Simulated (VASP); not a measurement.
# TiAs (P6_3/mmc) in VASP: notebook, part 2 of 2

VASP 6.6.1.

## Step 3: Single point, PBEsol (18.80 Å³/atom)

This run uses another cell than the first one, of 18.80 Å³/atom.

File INCAR:

```
  PREC = Accurate
  ENCUT = 520
  EDIFF = 1E-7
  ISMEAR = 0
  SIGMA = 0.1
  LREAL = F
  LASPH = T
  NELM = 80
  ALGO = Normal
  ISIF = 2
  LWAVE = F
  LCHARG = F
  GGA = PS
  NBANDS = 25
```

File KPOINTS:

```
Automatic mesh
0
Gamma
  12 12 8
```

File POSCAR:

```
TiAs
1.0
    3.7569508531      0.0000000000      0.0000000000
   -1.8784754266      3.2536148796      0.0000000000
    0.0000000000      0.0000000000      6.1508721708
Ti As
2 2
Direct
    0.0000000000      0.0000000000      0.5000000000
    0.0000000000      0.0000000000      0.0000000000
    0.6666666667      0.3333333333      0.7500000000
    0.3333333333      0.6666666667      0.2500000000
```

Potentials or basis: VASP PAW PBE potentials, release 64 (Ti_sv, As).

Run with:

```bash
$ cat potpaw_PBE.64/Ti_sv/POTCAR potpaw_PBE.64/As/POTCAR > POTCAR
$ mpirun -np 1 vasp_std > vasp.out
```

OUTCAR:

```text
PREC = Accurate
   ENCUT = 520
   EDIFF = 1E-7
   ISMEAR = 0
   LREAL = F
   LASPH = T
   NELM = 80
   ISIF = 2
   GGA = PS

 ion  position               nearest neighbor table
   1  0.000  0.000  0.500-   3 2.66   4 2.66   3 2.66   4 2.66   3 2.66   4 2.66
   2  0.000  0.000  0.000-   3 2.66   4 2.66   3 2.66   4 2.66   3 2.66   4 2.66
   3  0.667  0.333  0.750-   1 2.66   2 2.66   1 2.66   2 2.66   1 2.66   2 2.66
   4  0.333  0.667  0.250-   1 2.66   2 2.66   1 2.66   2 2.66   1 2.66   2 2.66

  LATTYP: Found a hexagonal cell.
 ALAT       =     3.7569508531
 C/A-ratio  =     1.6371979329

  Lattice vectors:

 A1 = (   3.7569508531,   0.0000000000,   0.0000000000)
 A2 = (  -1.8784754266,   3.2536148796,   0.0000000000)
 A3 = (   0.0000000000,   0.0000000000,   6.1508721708)

Analysis of symmetry for initial positions (statically):
=====================================================================
 Subroutine PRICEL returns:
 Original cell was already a primitive cell.

 Routine SETGRP: Setting up the symmetry group for a
 hexagonal supercell.

 Subroutine GETGRP returns: Found 24 space group operations
 (whereof 12 operations were pure point group operations)
 out of a pool of 24 trial point group operations.

The static configuration has the point symmetry D_3d.
 The point group associated with its full space group is D_6h.

Analysis of symmetry for dynamics (positions and initial velocities):
=====================================================================
 Subroutine PRICEL returns:
 Original cell was already a primitive cell.

 Routine SETGRP: Setting up the symmetry group for a
 hexagonal supercell.

 Subroutine GETGRP returns: Found 24 space group operations
 (whereof 12 operations were pure point group operations)
 out of a pool of 24 trial point group operations.

The dynamic configuration has the point symmetry D_3d.
 The point group associated with its full space group is D_6h.

 Subroutine INISYM returns: Found 24 space group operations
 (whereof 12 operations are pure point group operations),
 and found     1 'primitive' translations

----------------------------------------------------------------------------------------

                                     Primitive cell

  volume of cell :      75.1862

  direct lattice vectors                    reciprocal lattice vectors
     3.756950853  0.000000000  0.000000000     0.266173298  0.153675225  0.000000000
    -1.878475427  3.253614880  0.000000000     0.000000000  0.307350451  0.000000000
     0.000000000  0.000000000  6.150872171     0.000000000  0.000000000  0.162578570

  length of vectors
     3.756950853  3.756950853  6.150872171     0.307350451  0.307350451  0.162578570

  position of ions in fractional coordinates (direct lattice)
     0.000000000  0.000000000  0.500000000
     0.000000000  0.000000000  0.000000000
     0.666666667  0.333333333  0.750000000
     0.333333333  0.666666667  0.250000000

  ion indices of the primitive-cell ions
   primitive index   ion index
                 1           1
                 2           2
                 3           3
                 4           4

[... 21 lines left out ...]
 Subroutine IBZKPT returns following result:
 ===========================================

 Found     95 irreducible k-points:

 Following reciprocal coordinates:
            Coordinates               Weight
  0.000000  0.000000  0.000000      1.000000
  0.083333  0.000000  0.000000      6.000000
  0.166667  0.000000  0.000000      6.000000
  0.250000  0.000000  0.000000      6.000000
  0.333333  0.000000  0.000000      6.000000
  0.416667  0.000000  0.000000      6.000000
[... 16 lines left out ...]
  0.250000  0.000000  0.125000     12.000000
  0.333333  0.000000  0.125000     12.000000
 [... further k-points ...]
   k-points           NKPTS =     95   k-points in BZ     NKDIM =     95   number of bands    NBANDS=     25
   number of dos      NEDOS =    301   number of ions     NIONS =      4
   total plane-waves  NPLWV =  37632
   dimension x,y,z NGX =    28 NGY =   28 NGZ =   48
   dimension x,y,z NGXF=    56 NGYF=   56 NGZF=   96
   ions per type =               2   2
   NGX,Y,Z   is equivalent  to a cutoff of  12.39, 12.39, 12.97 a.u.
   NGXF,Y,Z  is equivalent  to a cutoff of  24.78, 24.78, 25.95 a.u.
 SYSTEM =  unknown system
   PREC   = accura    normal or accurate (medium, high low for compatibility)
   ISTART =      0    job   : 0-new  1-cont  2-samecut
   ICHARG =      2    charge: 1-file 2-atom 10-const
   ISPIN  =      1    spin polarized calculation?
   LNONCOLLINEAR =      F non collinear calculations
   LSORBIT =      F    spin-orbit coupling
   LASPH  =      T    aspherical Exc in radial PAW
   ENCUT  =  520.0 eV  38.22 Ry    6.18 a.u.   6.99  6.99 11.44*2*pi/ulx,y,z
   NELM   =     80;   NELMIN=  2; NELMDL= -5     # of ELM steps
   EDIFF  = 0.1E-06   stopping-criterion for ELM
   LREAL  =      F    real-space projection
   EDIFFG = 0.1E-05   stopping-criterion for IOM
   NSW    =      0    number of steps for IOM
   IBRION =     -1    ionic relax: 0-MD 1-quasi-New 2-CG
   NFREE  =      0    steps in history (QN), initial steepest desc. (CG)
   ISIF   =      2    stress and relaxation
   ISYM   =      2    0-nonsym 1-usesym 2-fastsym
   POTIM  = 0.5000    time-step for ionic-motion
   TEBEG  =    0.0;   TEEND  =   0.0 temperature during run
   PSTRESS=    0.0 pullay stress
   NELECT =      34.0000    total number of electrons
   NUPDOWN=      -1.0000    fix difference up-down
   EMIN   =  10.00;   EMAX   =-10.00  energy-range for DOS
   EFERMI =   0.00;   METHOD = LEGACY
   ISMEAR =     0;   SIGMA  =   0.10  broadening in eV -4-tet -1-fermi 0-gaus
   EFERMI_NEDOS =   21; number of points for ismear=-14 and -15
   IALGO  =     38    algorithm
   IMIX   =      4    mixing-type and parameters
     AMIX     =   0.40;   BMIX     =  1.00
     AMIX_MAG =   1.60;   BMIX_MAG =  1.00
  volume/ion in A,a.u.               =      18.80       126.85
  Fermi-wavevector in a.u.,A,eV,Ry     =   1.256575  2.374582 21.483331  1.578980
  Thomas-Fermi vector in A             =   2.390276
   LORBIT       =      0    0 simple, 1 ext, 2 COOP (PROOUT), +10 PAW based schemes
   GGA     = PS    functional components
   LHFCALC =     F    Hartree Fock is set to
   AEXX    =    0.0000 exact exchange contribution
   IVDW    =     0    specifies the selected vdW correction
   LEPSILON=     F    determine dielectric tensor
   LRPA    =     F    only Hartree local field effects (RPA)
 non-spin polarized calculation
 Gauss-broadening in eV      SIGMA  =   0.10
  energy-cutoff  :      520.00
  volume of cell :       75.19
 maximum number of plane-waves:      2040
 NGX is ok and might be reduce to    28
   NGX = 13   NGY = 13   NGZ = 23

 number of electron      34.0000006 magnetization

 Free energy of the ion-electron system (eV)
  ---------------------------------------------------
  ext. energy  EPLUGINS =         0.00000000
  ---------------------------------------------------
  free energy    TOTEN  =       -30.53445478 eV

  energy without entropy =      -30.51618723  energy(sigma->0) =      -30.52532100

 E-fermi :   6.8823     XC(G=0): -10.9383

 val. band max:        6.8789490022   @ k =   0.2500   0.2500   0.3750
 cond. band min:       6.8963315076   @ k =   0.3333   0.0000   0.3750
 fundamental gap:      0.0173825054
 Fermi energy:         6.8823166472

 k-point     1 :       0.0000    0.0000    0.0000
  band No.  band energies     occupation
      1     -50.3715      2.00000
      2     -50.3500      2.00000
      3     -26.7781      2.00000
      4     -26.7781      2.00000
      5     -26.7542      2.00000
      6     -26.7542      2.00000
[... 661 lines left out ...]
     24       9.3802      0.00000
     25      10.5914      0.00000

 [... further k-points ...]

------------------------ aborting loop because EDIFF is reached ----------------------------------------

  FORCE on cell =-STRESS in cart. coord.  units (eV):
  Direction    XX          YY          ZZ          XY          YZ          ZX
  --------------------------------------------------------------------------------------
  -------------------------------------------------------------------------------------
  Total       -4.4915763     -4.4915763     -4.4241487      0.0000000      0.0000000     -0.0000000
  in kB      -95.7130156    -95.7130156    -94.2761710      0.0000000      0.0000000     -0.0000000
  external PRESSURE =     -95.2340674 kB  Pullay stress =       0.0000000 kB

 VOLUME and BASIS-vectors are now :
 -----------------------------------------------------------------------------
  energy-cutoff  :      520.00
  volume of cell :       75.19
      direct lattice vectors                 reciprocal lattice vectors
     3.756950853  0.000000000  0.000000000     0.266173298  0.153675225  0.000000000
    -1.878475427  3.253614880  0.000000000     0.000000000  0.307350451  0.000000000
     0.000000000  0.000000000  6.150872171     0.000000000  0.000000000  0.162578570

 POSITION                                       TOTAL-FORCE (eV/Angst)
 -----------------------------------------------------------------------------------
      0.00000      0.00000      3.07544        -0.000000     -0.000000     -0.000000
      0.00000      0.00000      0.00000        -0.000000     -0.000000     -0.000000
      1.87848      1.08454      4.61315         0.000000     -0.000000      0.000000
     -0.00000      2.16908      1.53772        -0.000000      0.000000      0.000000
 -----------------------------------------------------------------------------------
    total drift:                               -0.000000      0.000000      0.000000

  FREE ENERGIE OF THE ION-ELECTRON SYSTEM (eV)
  ---------------------------------------------------
  free  energy   TOTEN  =       -30.5344547768 eV

  energy  without entropy=      -30.5161872259  energy(sigma->0) =      -30.52532100
```

It took 1.7 min on 1 thread of AMD EPYC 9R45 (Zen 5), shared host; peak memory 0.26 GiB.

Results:

```yaml
Free_energy: -30.5345 eV
Pressure: -9.5 GPa
Band_gap_on_the_k_mesh: zero (bands 17 and 18 overlap by 0.74 eV)
```

Stress tensor (GPa, compression positive):
```
-9.57  0.00  0.00
 0.00 -9.57  0.00
 0.00  0.00 -9.43
```

Levels at points of the mesh, in eV from the Fermi level:
```tsv
k point	band 14	band 15	band 16	band 17	band 18	band 19	band 20	band 21
(0.00, 0.00, 0.00)	-1.24	-0.19	-0.19	-0.06	-0.06	0.66	0.70	0.70
(0.50, 0.00, 0.00)	-2.93	-2.75	-1.42	-1.41	0.52	0.93	0.96	1.17
(0.00, 0.00, 0.50)	-1.90	-1.90	-1.90	0.35	0.35	0.35	0.35	0.88
(0.50, 0.00, 0.50)	-2.47	-2.22	-2.22	-0.29	-0.29	1.09	1.09	1.40
```

Caveat: the cell stands under tension; the PAW data sets were made with another functional, which shifts forces and pressure a little.
